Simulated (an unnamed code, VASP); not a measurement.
# TaCo2 in two plane-wave programs, part 3 of 3

One calculation is typed for both programs; each brings its own data sets. How far apart do they land? Of the first pair: The two relaxations start from unlike cells of this crystal (the structure described is the unnamed code's start), so only their ends are compared.

VASP 6.6.1 and the unnamed code.

So far: Set-up; the unnamed code: relaxation of cell and atoms, PBEsol; VASP: relaxation of cell and atoms, PBEsol; Side by side; the unnamed code: relaxation of cell and atoms, PBEsol, DFT+U.

**6. VASP: relaxation of cell and atoms, PBEsol, DFT+U**

Level of this step: PBEsol, DFT+U (Co d 3.32 eV), spin-polarised from a ferromagnetic start; plane waves and PAW (Ta_pv, Co) (VASP).

The same cell, functional, mesh and smearing now go to VASP, with its own data sets.

Input file INCAR:

```
SYSTEM = TaCo2
PREC = Accurate
ENCUT = 600
EDIFF = 1E-07
NELM = 200
ISMEAR = 0
SIGMA = 0.1
LREAL = .FALSE.
ALGO = Normal
GGA = PS
NBANDS = 42
ISPIN = 2
MAGMOM = 0.11 0.11 1.5 1.5 1.5 1.5
LDAU = .TRUE.
LDAUTYPE = 2
LDAUL = -1 2
LDAUU = 0 3.32
LDAUJ = 0 0
LDAUPRINT = 1
LASPH = .TRUE.
LMAXMIX = 4
LORBIT = 11
LWAVE = .FALSE.
LCHARG = .FALSE.
ISIF = 3
IBRION = 2
NSW = 80
EDIFFG = -0.005
GGA_COMPAT = .FALSE.
NELMIN = 4
KPAR = 2
```

Input file POSCAR:

```
TaCo2
1.0
    0.0000000000      3.3550000000      3.3550000000
    3.3550000000      0.0000000000      3.3550000000
    3.3550000000      3.3550000000      0.0000000000
Ta Co
2 4
Direct
    0.0000000000      0.0000000000      0.0000000000
    0.2500000000      0.2500000000      0.2500000000
    0.6250000000      0.6250000000      0.6250000000
    0.1250000000      0.6250000000      0.6250000000
    0.6250000000      0.6250000000      0.1250000000
    0.6250000000      0.1250000000      0.6250000000
```

Input file KPOINTS:

```
Automatic mesh
0
Gamma
8 8 8
0 0 0
```

PAW data sets: Ta_pv and Co (PBE family, release 64).

Launch:

```console
$ mpirun -np 2 vasp_std
```

Numbers of over 12 decimals in the logs are rounded to 6 here.

The program printed:

```text
[banner, memory and clock lines left out]
running    2 mpi-ranks, on    1 nodes
[...]
[... a notice as in an earlier step ...]

 LDA part: xc-table for (Slater+PW92), standard interpolation
 POSCAR, INCAR and KPOINTS ok, starting setup
[...]
entering main loop
       N       E                     dE             d eps       ncg     rms          rms(c)
DAV:   1     0.543557198092E+03    0.54356E+03   -0.28773E+04  4872   0.191E+03
DAV:   2    -0.647512259221E+01   -0.55003E+03   -0.52661E+03  4872   0.443E+02
DAV:   3    -0.501578247120E+02   -0.43683E+02   -0.39862E+02  5658   0.145E+02
DAV:   4    -0.517894779515E+02   -0.16317E+01   -0.15919E+01  5488   0.258E+01
[...]
DAV:  20    -0.458668911023E+02   -0.13127E-05   -0.16850E-06  5876   0.138E-02    0.267E-03
DAV:  21    -0.458668914796E+02   -0.37731E-06   -0.64658E-07  4404   0.685E-03    0.150E-03
DAV:  22    -0.458668915258E+02   -0.46192E-07   -0.17158E-07  3142   0.392E-03
   1 F= -.45866892E+02 E0= -.45854456E+02  d E =-.458669E+02  mag=     6.3124
[...]
DAV:   9    -0.458664342008E+02    0.74908E-07   -0.62373E-07  5042   0.607E-03
   2 F= -.45866434E+02 E0= -.45854061E+02  d E =0.457325E-03  mag=     6.2779
 trial-energy change:    0.000457  1 .order    0.000571   -0.002017    0.003159
 step:   0.4218(harm=  0.3897)  dis= 0.00000  next Energy=   -45.867326 (dE=-0.434E-03)
[...]
N       E                     dE             d eps       ncg     rms          rms(c)
DAV:   1    -0.458786343094E+02   -0.12200E-01   -0.17571E-01  5442   0.435E+00    0.104E+00
DAV:   2    -0.459075458850E+02   -0.28912E-01   -0.14998E-01  5808   0.519E+00    0.189E+00
DAV:   3    -0.458675946457E+02    0.39951E-01   -0.63471E-02  5870   0.369E+00    0.189E-01
DAV:   4    -0.458675206632E+02    0.73982E-04   -0.45576E-03  5184   0.355E-01    0.156E-01
[...]
DAV:   9    -0.458673051889E+02   -0.28588E-06   -0.46436E-07  4780   0.535E-03    0.211E-03
DAV:  10    -0.458673053022E+02   -0.11337E-06   -0.28058E-08  2488   0.201E-03    0.862E-04
DAV:  11    -0.458673053669E+02   -0.64697E-07   -0.15106E-08  2474   0.764E-04
   3 F= -.45867305E+02 E0= -.45854890E+02  d E =-.413841E-03  mag=     6.2981
[...]
reached required accuracy - stopping structural energy minimisation
```

From OUTCAR (step 6):

```text
  Total        0.0108261      0.0108261      0.0108261      0.0000000      0.0000000      0.0000000
  in kB        0.2303325      0.2303325      0.2303325      0.0000000      0.0000000      0.0000000
  external PRESSURE =       0.2303325 kB  Pullay stress =       0.0000000 kB

 POSITION                                       TOTAL-FORCE (eV/Angst)
 -----------------------------------------------------------------------------------
      0.00000      0.00000      0.00000         0.000000      0.000000      0.000000
      1.67585      1.67585      1.67585        -0.000000     -0.000000     -0.000000
      4.18964      4.18964      4.18964        -0.000000     -0.000000      0.000000
      4.18964      2.51378      2.51378        -0.000000     -0.000000      0.000000
      2.51378      2.51378      4.18964        -0.000000     -0.000000      0.000000
      2.51378      4.18964      2.51378        -0.000000     -0.000000      0.000000
 -----------------------------------------------------------------------------------
    total drift:                                0.000000      0.000000      0.000000

  FREE ENERGIE OF THE ION-ELECTRON SYSTEM (eV)
  ---------------------------------------------------
  free  energy   TOTEN  =       -45.8673053669 eV

  energy  without entropy=      -45.8424752399  energy(sigma->0) =      -45.85489030

 magnetization (x)
# of ion       s       p       d       tot
------------------------------------------
    1        0.005  -0.020   0.124   0.109
    2        0.005  -0.020   0.124   0.109
    3       -0.009  -0.036   1.597   1.551
    4       -0.009  -0.036   1.597   1.551
    5       -0.009  -0.036   1.597   1.551
    6       -0.009  -0.036   1.597   1.551
--------------------------------------------------
tot         -0.025  -0.187   6.636   6.424

[... 1 part as in an earlier step ...]

[... 3 further parts left out ...]
[key lines of the parts left out:]
E-fermi :   8.7768
```

A U on the itinerant d states of such a compound is hard to justify; it moves the bands at the Fermi level and favours large moments.

**7. Differences**

What differs besides the data sets and the points named for the pairs above, as far as they apply: U acts on the PAW sphere in VASP and on atomic orbitals in the unnamed code, so only states and trends compare; the data sets hold 94 valence electrons in the unnamed code (on its default PAW (the set named soft_2) files) and 58 in VASP. Total energies have different zeros and are not compared.

The two programs side by side:

```
                                         quantity  unnamed  VASP  difference
                                      volume (Å³)   76.50  75.31     +1.59 %
edge a after relaxation, in the typed setting (Å)   4.765  4.740     +0.53 %
                                total moment (μB)    6.02   6.30       -0.28
                               moment on Co4 (μB)    1.50   1.55       -0.05
                               moment on Co3 (μB)    1.50   1.55       -0.05
                               moment on Co6 (μB)    1.50   1.55       -0.05
                               moment on Co5 (μB)    1.50   1.55       -0.05
                               moment on Ta1 (μB)    0.11   0.11        0.00
                               moment on Ta2 (μB)    0.11   0.11        0.00
```

The two runs ended with unlike total or site moments, perhaps in different magnetic states; the other differences may follow from that, so they don't measure the programs' precision.

**8. What came out**

| Item | Value |
| --- | --- |
| difference in volume (relaxation of cell and atoms, PBEsol) | 0.23 % |
| difference in total moment (relaxation of cell and atoms, PBEsol, DFT+U) | -0.28 μB |
| difference in volume (relaxation of cell and atoms, PBEsol, DFT+U) | 1.6 % |

**Reading.** The difference in volume is 1.6 % (relaxation of cell and atoms, PBEsol, DFT+U). The data sets hold unlike numbers of valence electrons (94 in the unnamed code and 58 in VASP), so part of the differences may come from the potentials. The runs of the relaxation of cell and atoms, PBEsol, DFT+U pair ended with unlike moments, so it says little about numerical agreement. By the marks of this series, far apart in the relaxation of cell and atoms, PBEsol, DFT+U pair: the difference in volume, 1.6 %. What causes the difference of the relaxation of cell and atoms, PBEsol, DFT+U pair stays open here. 1 further pair of this series is not shown here. How closely two codes agree says nothing of how well the functional describes the real material.

[Lines on the potential files, build, host, timing and source positions are cut from VASP's logs without a mark.]

[Logs are printed without paths, hosts, clocks, repeated set-up lines and the standing remarks that a program may print on its own settings, such as how far it seeks lower states.]

[Hosts, paths, dates, database ids (printed as entryN), source tags and the programs' standing remarks are cut or masked in the printed files.]

[VASP runs that did not converge can be left out without a line of their own.]
